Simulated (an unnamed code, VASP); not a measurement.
# BaNaLaWO6: VASP beside the unnamed code

Aim: how closely do two programs agree when they are given the same cell, functional and k mesh? The cell is taken from a series of runs on this material, whose earlier steps may have relaxed, scaled, displaced or heated it; both programs get it as it stands.

Main program and level: unnamed code; plane waves, with VASP 6.6.1 beside it; PBE.

## (1) The starting structure

It takes space group F-43m (No. 216, cubic). The conventional cell has a = 8.647 Å, b = 8.647 Å, c = 8.647 Å, α = 90.00°, β = 90.00°, γ = 90.00°. Na has 12 O at 3.07 Å nearest. Ba has 12 O at 3.07 Å nearest. La has 6 O at 2.38 Å nearest. Nearest to W lie 6 O at 1.94 Å. Nearest to O lie 1 W at 1.94 Å and 1 La at 2.38 Å and 2 Ba at 3.07 Å and 2 Na at 3.07 Å. Farther neighbours and most contacts between anions are not listed.

## (2) the unnamed code: single point, PBE

The unnamed code runs on its PAW soft_1 files.

With cell and atoms fixed, the geometry can't cause a difference; cores, projectors, grids and the points listed under the comparison can.

input.yaml reads:

```yaml
crystal:
  lattice:
    - [0.0, 4.32373871, 4.32373871]
    - [4.32373871, 0.0, 4.32373871]
    - [4.32373871, 4.32373871, 0.0]
  atoms:
    - { symbol: Na, position: [0.75, 0.75, 0.75] }
    - { symbol: Ba, position: [0.25, 0.25, 0.25] }
    - { symbol: La, position: [0.0, 0.0, 0.0] }
    - { symbol: W, position: [0.5, 0.5, 0.5] }
    - { symbol: O, position: [0.7244845028, 0.2755154972, 0.2755154972] }
    - { symbol: O, position: [0.2755154972, 0.7244845028, 0.7244845028] }
    - { symbol: O, position: [0.7244845028, 0.7244845028, 0.2755154972] }
    - { symbol: O, position: [0.2755154972, 0.2755154972, 0.7244845028] }
    - { symbol: O, position: [0.2755154972, 0.7244845028, 0.2755154972] }
    - { symbol: O, position: [0.7244845028, 0.2755154972, 0.7244845028] }
kpoints:
  mp_grid: { grid: [6, 6, 6] }
hamiltonian:
  xc: pbe
  pseudopotentials: { kind: paw, paw: { folder: soft_1 } }
scf:
  occupations: { method: fixed }
  n_extra_bands: 110
output:
  optics: { e_range: [0, 25], de: 0.1, sigma: 0.2 }
```

The run is started by

```
> dft run input.yaml --threads 2 --pin off --max-ram 92160MiB --backend cuda --events-out ev --progress --plain --runs-dir out --devices 1 --max-vram 13GiB
```

Numbers of over 12 decimals in the logs are rounded to 6 here.

The log of the run:

```text
scf.n_extra_bands = 110 over 40 filled bands (N_el = 80.0): the run solves 150 bands
GPUs: using 1 of 1 available (devices: 1).
Engine: dft, x86_64-unknown-linux-gnu
Pseudopotentials: kind: paw
Pseudopotential: Na, paw, valence charge 9, recommended cutoff 420 eV (normal), soft_1/Na.paw
Pseudopotential: Ba, paw, valence charge 10, recommended cutoff 420 eV (normal), soft_1/Ba.paw
Pseudopotential: La, paw, valence charge 11, recommended cutoff 420 eV (normal), soft_1/La.paw
Pseudopotential: W, paw, valence charge 14, recommended cutoff 420 eV (normal), soft_1/W.paw
Pseudopotential: O, paw, valence charge 6, recommended cutoff 420 eV (normal), soft_1/O.paw
Functional definition: PBE
  parameter kappa = 0.804
  parameter beta = 0.066725
  exchange = pbe_x(kappa = kappa, mu = beta*pi^2/3)
  correlation = pbe_c(beta = beta)
device memory: the entry about to start is reckoned to put 4.6 GiB on a device that reports 27.1 GiB free (of which the cap on the GPU budget leaves the run 13.0 GiB)
GPU FFT provider: cuFFT
GPU libraries: cuBLAS 13.8.2, cuFFT 12.4.0, cuSOLVER 12.3.4
Crystal: 10 atoms, lattice volume = 161.662 Å³
Basis set: ecut = 420 eV, 3143 PW (Γ)
Bands: 150, of which v1, the nominal top of the filled ones, is band 40 counted from 1 (39 counted from 0)
Symmetry: 24 space group operations
Space group: F-43m (ITA 216), of the structure as read, at distance tolerance 5.4e-5 Å
k-points: 16 of 216 (time reversal used)
Non-local potential: Na, projectors of the file, l = 0: 3, l = 1: 2, l = 2: 1
Non-local potential: Ba, projectors of the file, l = 0: 3, l = 1: 2, l = 2: 2, l = 3: 2
Non-local potential: La, projectors of the file, l = 0: 3, l = 1: 2, l = 2: 2, l = 3: 3
Non-local potential: W, projectors of the file, l = 0: 3, l = 1: 2, l = 2: 2, l = 3: 1
Non-local potential: O, projectors of the file, l = 0: 2, l = 1: 2, l = 2: 1
PAW form: soft (Blöchl's): semilocal exchange-correlation on the pseudo side does not see the compensation charge
PAW one-centre angular grid: Na, 110 points (default); XC on 64 Gauss nodes
PAW one-centre angular grid: Ba, 194 points (default); XC on 64 Gauss nodes
PAW one-centre angular grid: La, 590 points (default); XC on 64 Gauss nodes
PAW one-centre angular grid: W, 590 points (default); XC on 64 Gauss nodes
PAW one-centre angular grid: O, 110 points (default); XC on 64 Gauss nodes
Initial density: superposition of atomic densities (chi_scale 0.1, normalization cell, long waves kept (reshape's long-wave potential 0.02 eV rms))
Initial wavefunctions: pseudopotential atomic-orbital guess
GPU buffer pool allocated for 91125 grid points (all kernels)
GPU transforms: local potential and band sums: pruned to the plane-wave sphere, on 45×45×45
Functional: x = pbe(κ = 0.804, μ = 0.219515), c = pbe(β = 0.066725)
SCF iter   1: F=—  HF=-27497.361165 eV  |F-HF|=—  |Δ(HF+E_count)|=         —  Δρ=1.00e-1  dr2=5.02e1  ethr=3.10e-3  ⟨swp⟩=4.0  Hψ=8651  notcnv=0  defer=1650
preconditioner: auto → Resta (q_TF=auto, 2.426 Å⁻¹)  ε∞=1.7  [insulator: Δε(μ)=1.084 eV  Ē_g=27.147 eV  n_scr=50 (ndim 8)  ℏωp=22.6 eV  f_vac=0.000  ε∞_Penn≈1.7]
SCF iter   2: F=—  HF=-27491.810189 eV  |F-HF|=—  |Δ(HF+E_count)|=    5.55e0  Δρ=5.56e-2  dr2=1.34e1  ethr=3.10e-3  ⟨swp⟩=3.0  Hψ=3508  notcnv=0  defer=1700
SCF iter   3: F=—  HF=-27488.559337 eV  |F-HF|=—  |Δ(HF+E_count)|=    3.25e0  Δρ=2.86e-2  dr2=1.52e0  ethr=3.10e-3  ⟨swp⟩=2.9  Hψ=3394  notcnv=0  defer=1693
SCF iter   4: F=—  HF=-27488.535826 eV  |F-HF|=—  |Δ(HF+E_count)|=   2.35e-2  Δρ=3.21e-2  dr2=1.68e0  ethr=1.90e-3  ⟨swp⟩=3.0  Hψ=3442  notcnv=0  defer=1702
SCF iter   5: F=—  HF=-27488.230869 eV  |F-HF|=—  |Δ(HF+E_count)|=   3.05e-1  Δρ=4.63e-3  dr2=5.83e-2  ethr=1.90e-3  ⟨swp⟩=2.0  Hψ=1486  notcnv=0  defer=1711
SCF iter   6: F=—  HF=-27488.234881 eV  |F-HF|=—  |Δ(HF+E_count)|=   4.01e-3  Δρ=4.39e-3  dr2=4.34e-2  ethr=7.28e-5  ⟨swp⟩=2.0  Hψ=2363  notcnv=0  defer=1721
SCF iter   7: F=—  HF=-27488.223683 eV  |F-HF|=—  |Δ(HF+E_count)|=   1.12e-2  Δρ=3.22e-4  dr2=2.52e-4  ethr=5.42e-5  ⟨swp⟩=2.6  Hψ=1685  notcnv=0  defer=1719
SCF iter   8: F=—  HF=-27488.223552 eV  |F-HF|=—  |Δ(HF+E_count)|=   1.31e-4  Δρ=7.33e-5  dr2=1.10e-5  ethr=3.15e-7  ⟨swp⟩=2.0  Hψ=1349  notcnv=0  defer=1714
SCF iter   9: F=—  HF=-27488.223705 eV  |F-HF|=—  |Δ(HF+E_count)|=   1.53e-4  Δρ=2.01e-5  dr2=1.40e-6  ethr=1.37e-8  ⟨swp⟩=2.0  Hψ=2297  notcnv=0  defer=1704
SCF iter  10: F=—  HF=-27488.223705 eV  |F-HF|=—  |Δ(HF+E_count)|=   1.88e-7  Δρ=5.54e-6  dr2=5.57e-8  ethr=1.75e-9  ⟨swp⟩=2.0  Hψ=1258  notcnv=0  defer=1703
SCF iter  11: F=—  HF=-27488.223705 eV  |F-HF|=—  |Δ(HF+E_count)|=   1.19e-8  Δρ=8.31e-7  dr2=1.49e-9  ethr=6.96e-11  ⟨swp⟩=2.0  Hψ=1317  notcnv=0  defer=1703
SCF iter  12: F=—  HF=-27488.223705 eV  |F-HF|=—  |Δ(HF+E_count)|=  3.75e-10  Δρ=2.47e-7  dr2=4.33e-11  ethr=1.87e-12  ⟨swp⟩=2.2  Hψ=1266  notcnv=0  defer=1703
SCF iter  13: F=-27488.223705 eV  HF=-27488.223705 eV  |F-HF|=7.28e-12  |Δ(HF+E_count)|=  7.28e-12  Δρ=4.21e-8  dr2=2.17e-12  ethr=1.00e-12  ⟨swp⟩=13.7  Hψ=20729  notcnv=0
SCF 1 converged in 13 iterations: F = -27488.223705 eV  dr2 = 2.17e-12
  greatest PAW one-centre occupation: 1.000 electrons in one spin orbital (limit 2), on the W atom at site 3 (counted from 0), in its partial waves of l = 0
device memory: the entry about to start is reckoned to put 0.1 GiB on a device that reports 27.7 GiB free (of which the cap on the GPU budget leaves the run 13.0 GiB)
Optics k sum: 0 of 16 k-points
Optics k sum: 1 of 16 k-points
[...]
Optics k sum: 16 of 16 k-points
device memory: the entry about to start is reckoned to put 0.1 GiB on a device that reports 39.5 GiB free (of which the cap on the GPU budget leaves the run 13.0 GiB)
SCF converged after 13 iterations
Free energy (F): -27488.223705 eV
Harris-Foulkes:  -27488.223705 eV  (|F-HF|=7.28e-12)
Internal energy: -27488.223705 eV  (E = F + TS)
E sigma→0 (E₀):  -27488.223705 eV
Fermi energy:    7.360984 eV
--- Per-component energies (eV) ---
  E_band       = -555.236846
  E_kinetic    = 1882.724207
  E_local      = -5600.528733  (includes V_loc(G=0)·N_el)
  E_nonlocal   = 746.264163
  E_hartree    = 2074.640858
  E_xc         = -1075.560840
  E_vxc        = -1100.000339  (∫ρ·V_xc dr)
  E_paw        = -20457.078009  (= ΣΔE_a)
  E_vpaw       = -632.982462  (= ΣTr[D̂ρ^β])
  E_aug_tail   = 0.004663  (compensation charges beyond the density's cutoff)
  E_ewald      = -5058.690013
  E_smearing   = -0.000000  (= −TS)
  E_closure    = -0.000000  (closes the sum)
  Σ components = -27488.223705   (vs F -27488.223705, Δ=0.00e0)
--- Band table (eV; the first three rows and the last of 16) ---
  k-point 0: bands = [... 36 lower, 6.7961, 7.3610, 7.3610, 7.3610, 10.0464, 10.0464, 10.0464, 11.3637, ... 106 higher]
  k-point 1: bands = [... 36 lower, 6.6120, 7.2813, 7.2813, 7.3035, 10.1922, 10.2466, 10.2466, 11.6888, ... 106 higher]
  k-point 2: bands = [... 36 lower, 6.4998, 7.1096, 7.1096, 7.1674, 10.5191, 10.6265, 10.6265, 12.3353, ... 106 higher]
  k-point 15: bands = [... 36 lower, 6.6309, 6.7948, 6.8854, 7.2280, 10.2819, 11.0085, 11.3400, 12.5513, ... 106 higher]
```

Wall time 29 s (1 × NVIDIA H100 80GB HBM3 (shared by up to 6 runs) with 2 threads of AMD EPYC 7R13 (Zen 3), shared host); peak memory 2.2 GiB.

Reading the cycles: dr2 is the Hartree energy of the density residual (eV), the measure of convergence; HF is the Harris–Foulkes estimate of the energy, which meets the free energy F at convergence.

## (3) VASP: single point, PBE

The same cell, functional and mesh now go to VASP, with its own data sets.

Lines of VASP's logs that name or quote its potential files are left out.

INCAR reads:

```
SYSTEM = BaNaLaWO6
PREC = Accurate
ENCUT = 520
EDIFF = 1E-06
NELM = 200
ISMEAR = 0
SIGMA = 0.01
LREAL = .FALSE.
ALGO = Normal
GGA = PE
NBANDS = 45
LASPH = .TRUE.
LORBIT = 11
LWAVE = .FALSE.
LCHARG = .FALSE.
ISIF = 2
GGA_COMPAT = .FALSE.
EFERMI = MIDGAP
LMAXMIX = 6
KPAR = 2
```

POSCAR reads:

```
BaNaLaWO6
1.0
    0.0000000000      4.3237387100      4.3237387100
    4.3237387100      0.0000000000      4.3237387100
    4.3237387100      4.3237387100      0.0000000000
Na Ba La W O
1 1 1 1 6
Direct
    0.7500000000      0.7500000000      0.7500000000
    0.2500000000      0.2500000000      0.2500000000
    0.0000000000      1.0000000000      0.0000000000
    0.5000000000      0.5000000000      0.5000000000
    0.7244845028      0.2755154972      0.2755154972
    0.2755154972      0.7244845028      0.7244845028
    0.7244845028      0.7244845028      0.2755154972
    0.2755154972      0.2755154972      0.7244845028
    0.2755154972      0.7244845028      0.2755154972
    0.7244845028      0.2755154972      0.7244845028
```

KPOINTS reads:

```
Automatic mesh
0
Gamma
6 6 6
0 0 0
```

Potentials, in the order of the species: Na_pv, Ba_sv, La, W and O (PBE family, release 64).

The run is started by

```
> mpirun -np 2 vasp_std
```

The log of the run:

```text
[banner, memory and clock lines left out]
running    2 mpi-ranks, on    1 nodes
 distrk:  each k-point on    1 cores,    2 groups
 distr:  one band on    1 cores,    1 groups

 POSCAR found type information on POSCAR NaBaLaW O
 POSCAR found :  5 types and      10 ions
 LDA part: xc-table for (Slater+PW92), standard interpolation
 POSCAR, INCAR and KPOINTS ok, starting setup
 FFT: planning ... GRIDC
 FFT: planning ... GRID_SOFT
 FFT: planning ... GRID
 WAVECAR not read
 entering main loop
       N       E                     dE             d eps       ncg     rms          rms(c)
DAV:   1     0.894708764963E+03    0.89471E+03   -0.30853E+04  1522   0.197E+03
DAV:   2     0.119024617211E+03   -0.77568E+03   -0.70513E+03  1633   0.489E+02
DAV:   3    -0.756240875739E+02   -0.19465E+03   -0.18417E+03  2030   0.216E+02
DAV:   4    -0.927324056940E+02   -0.17108E+02   -0.17001E+02  2187   0.665E+01
DAV:   5    -0.936308670860E+02   -0.89846E+00   -0.89761E+00  2601   0.142E+01    0.532E+01
DAV:   6    -0.772351392000E+02    0.16396E+02   -0.11872E+02  2064   0.427E+01    0.129E+01
DAV:   7    -0.769748710064E+02    0.26027E+00   -0.13854E+01  2299   0.245E+01    0.159E+01
DAV:   8    -0.768632380760E+02    0.11163E+00   -0.11522E+00  2352   0.683E+00    0.213E+00
DAV:   9    -0.768125824831E+02    0.50656E-01   -0.25789E-01  2219   0.290E+00    0.114E+00
DAV:  10    -0.768140678455E+02   -0.14854E-02   -0.50476E-02  2360   0.125E+00    0.425E-01
DAV:  11    -0.768130377649E+02    0.10301E-02   -0.12541E-02  2224   0.702E-01    0.152E-01
DAV:  12    -0.768129762239E+02    0.61541E-04   -0.29032E-03  2344   0.327E-01    0.539E-02
DAV:  13    -0.768129281629E+02    0.48061E-04   -0.43561E-04  2328   0.126E-01    0.692E-02
DAV:  14    -0.768129234910E+02    0.46719E-05   -0.49661E-05  2432   0.424E-02    0.136E-02
DAV:  15    -0.768129231258E+02    0.36512E-06   -0.79063E-06  1963   0.149E-02
   1 F= -.76812923E+02 E0= -.76812923E+02  d E =0.000000E+00
```

Parts of OUTCAR (step 3):

```text
ion  position               nearest neighbor table
   1  0.750  0.750  0.750-
   2  0.250  0.250  0.250-   5 3.07   8 3.07   9 3.07   6 3.07   8 3.07  10 3.07   6 3.07   7 3.07
                             9 3.07   5 3.07   7 3.07  10 3.07   3 3.74   3 3.74   4 3.74   3 3.74
   3  0.000  0.000  0.000-   5 2.38   6 2.38   7 2.38   8 2.38   9 2.38  10 2.38   2 3.74   2 3.74
                             2 3.74   2 3.74
   4  0.500  0.500  0.500-   5 1.94   6 1.94   7 1.94   8 1.94   9 1.94  10 1.94   2 3.74   2 3.74
                             2 3.74   2 3.74
   5  0.724  0.276  0.276-   4 1.94   3 2.38   2 3.07   2 3.07
   6  0.276  0.724  0.724-   4 1.94   3 2.38   2 3.07   2 3.07
   7  0.724  0.724  0.276-   4 1.94   3 2.38   2 3.07   2 3.07
   8  0.276  0.276  0.724-   4 1.94   3 2.38   2 3.07   2 3.07
   9  0.276  0.724  0.276-   4 1.94   3 2.38   2 3.07   2 3.07
  10  0.724  0.276  0.724-   4 1.94   3 2.38   2 3.07   2 3.07

  LATTYP: Found a face centered cubic cell.
 ALAT       =     8.6474774200

 Subroutine GETGRP returns: Found 24 space group operations
 (whereof 24 operations were pure point group operations)

The static configuration has the point symmetry T_d .

 Found     16 irreducible k-points:

   k-points           NKPTS =     16   k-points in BZ     NKDIM =     16   number of bands    NBANDS=     45

   dimension x,y,z NGX =    48 NGY =   48 NGZ =   48
   dimension x,y,z NGXF=    96 NGYF=   96 NGZF=   96

   ENCUT  =  520.0 eV  38.22 Ry    6.18 a.u.  11.37 11.37 11.37*2*pi/ulx,y,z

   NELECT =      70.0000    total number of electrons

 k-points in reciprocal lattice and weights: Automatic mesh
   0.00000000  0.00000000  0.00000000       0.005
   0.16666667  0.00000000  0.00000000       0.037
   0.33333333  0.00000000  0.00000000       0.037
   0.50000000  0.00000000  0.00000000       0.019
   0.16666667  0.16666667  0.00000000       0.028
   0.33333333  0.16666667  0.00000000       0.111
   0.50000000  0.16666667  0.00000000       0.111
  -0.33333333  0.16666667  0.00000000       0.111
  -0.16666667  0.16666667  0.00000000       0.056
[...]
-0.33333333  0.33333333  0.16666667       0.111
  -0.33333333  0.50000000  0.16666667       0.056

 average (electrostatic) potential at core
       1 -46.2218       2 -35.8032       3 -98.3554       4 -43.9298       5 -70.9519
       6 -70.9519       7 -70.9519       8 -70.9519       9 -70.9519      10 -70.9519

 E-fermi :   3.6664

 k-point     1 :       0.0000    0.0000    0.0000
  band No.  band energies     occupation
    ...
     31       1.8877      2.00000
     32       1.8877      2.00000
     33       2.4560      2.00000
     34       2.4560      2.00000
     35       2.4560      2.00000
     36       5.0323      0.00000
     37       5.0323      0.00000
     38       5.0323      0.00000
     39       6.4422      0.00000
     40       7.7340      0.00000
    ...

 k-point     2 :       0.1667    0.0000    0.0000
  band No.  band energies     occupation
    ...
     31       1.7063      2.00000
     32       1.7063      2.00000
     33       2.3738      2.00000
     34       2.3738      2.00000
     35       2.3988      2.00000
     36       5.1794      0.00000
     37       5.2339      0.00000
     38       5.2339      0.00000
     39       6.7691      0.00000
     40       7.7232      0.00000
    ...

 k-point     3 :       0.3333    0.0000    0.0000
  band No.  band energies     occupation
    ...
     31       1.4889      2.00000
     32       1.6117      2.00000
     33       2.1984      2.00000
     34       2.1984      2.00000
     35       2.2629      2.00000
     36       5.5046      0.00000
     37       5.6124      0.00000
     38       5.6124      0.00000
     39       7.4375      0.00000
     40       7.7867      0.00000
    ...

  Total       -0.7986120     -0.7986120     -0.7986120     -0.0000000      0.0000000      0.0000000
  in kB       -7.9147662     -7.9147662     -7.9147662     -0.0000000      0.0000000      0.0000000
  external PRESSURE =      -7.9147662 kB  Pullay stress =       0.0000000 kB

  energy-cutoff  :      520.00
  volume of cell :      161.66
      direct lattice vectors                 reciprocal lattice vectors
     0.000000000  4.323738710  4.323738710    -0.115640660  0.115640660  0.115640660
     4.323738710  0.000000000  4.323738710     0.115640660 -0.115640660  0.115640660
     4.323738710  4.323738710  0.000000000     0.115640660  0.115640660 -0.115640660

 POSITION                                       TOTAL-FORCE (eV/Angst)
 -----------------------------------------------------------------------------------
      6.48561      6.48561      6.48561        -0.000000      0.000000     -0.000000
      2.16187      2.16187      2.16187        -0.000000      0.000000     -0.000000
      0.00000      0.00000      0.00000        -0.000000      0.000000     -0.000000
      4.32374      4.32374      4.32374        -0.000000      0.000000     -0.000000
      2.38251      4.32374      4.32374        -0.174009      0.000000     -0.000000
      6.26496      4.32374      4.32374         0.174009      0.000000     -0.000000
      4.32374      4.32374      6.26496        -0.000000      0.000000      0.174009
      4.32374      4.32374      2.38251        -0.000000      0.000000     -0.174009
      4.32374      2.38251      4.32374        -0.000000     -0.174009     -0.000000
      4.32374      6.26496      4.32374        -0.000000      0.174009     -0.000000
 -----------------------------------------------------------------------------------
    total drift:                                0.000000      0.000000      0.000000

  FREE ENERGIE OF THE ION-ELECTRON SYSTEM (eV)
  ---------------------------------------------------
  free  energy   TOTEN  =       -76.8129231258 eV

  energy  without entropy=      -76.8129231258  energy(sigma->0) =      -76.81292313

 total charge
# of ion       s       p       d       f       tot
--------------------------------------------------
    1        0.022   5.959   0.000   0.000   5.980
    2        1.993   5.621   0.210   0.000   7.825
    3        2.024   5.717   0.639   0.281   8.661
    4        0.712   1.110   3.939   0.000   5.762
    5        1.568   3.453   0.000   0.000   5.020
    6        1.568   3.453   0.000   0.000   5.020
    7        1.568   3.453   0.000   0.000   5.020
    8        1.568   3.453   0.000   0.000   5.020
    9        1.568   3.453   0.000   0.000   5.020
   10        1.568   3.453   0.000   0.000   5.020
--------------------------------------------------
tot         14.156  39.123   4.788   0.281  58.348

[... 3 further parts left out ...]
```

This run has no spin polarisation, so a moment on W, if there is one, isn't seen. Harder data sets than Ba_sv exist (the GW ones), and pressures, volumes and forces can shift noticeably with them.

## (4) Side by side

Known differences besides the potentials themselves: fixed occupations in the unnamed code, narrow Gaussian smearing in VASP; the data sets hold 80 valence electrons in the unnamed code (on its PAW soft_1 files) and 70 in VASP; the cutoff is 420 eV in the unnamed code and 520 eV in VASP. Total energies have different zeros and are not compared.

The two programs side by side:

```tsv
quantity	unnamed code	VASP	difference
gap on the k mesh (eV)	2.524	2.421	+0.103
```

A gap on the mesh is an upper bound, since the band edges may lie between its points; neither run holds spin-orbit coupling, which can move the band edges of a compound of W.

## (5) Outcome

| Quantity | Value |
| --- | --- |
| difference in gap on the k mesh (single point, PBE) | 0.10 eV |

**Reading.** The difference in gap on the k mesh is 0.10 eV (single point, PBE), beyond the 0.08 eV picked in this series as the mark of a large difference. The data sets hold unlike numbers of valence electrons (80 in the unnamed code and 70 in VASP), so part of the differences may come from the potentials. What causes the difference of the single point, PBE pair stays open here. Such differences can come from data sets, numerical settings and the points named under the comparisons, not from the functional's error against experiment.

[Lines on the potential files, build, host, timing and source positions are cut from VASP's logs without a mark.]

[Logs are printed without paths, hosts, clocks, repeated set-up lines and the standing remarks that a program may print on its own settings, such as how far it seeks lower states.]

[Hosts, paths, dates, database ids (printed as entryN), source tags and the programs' standing remarks are cut or masked in the printed files.]

[VASP runs that did not converge can be left out without a line of their own.]
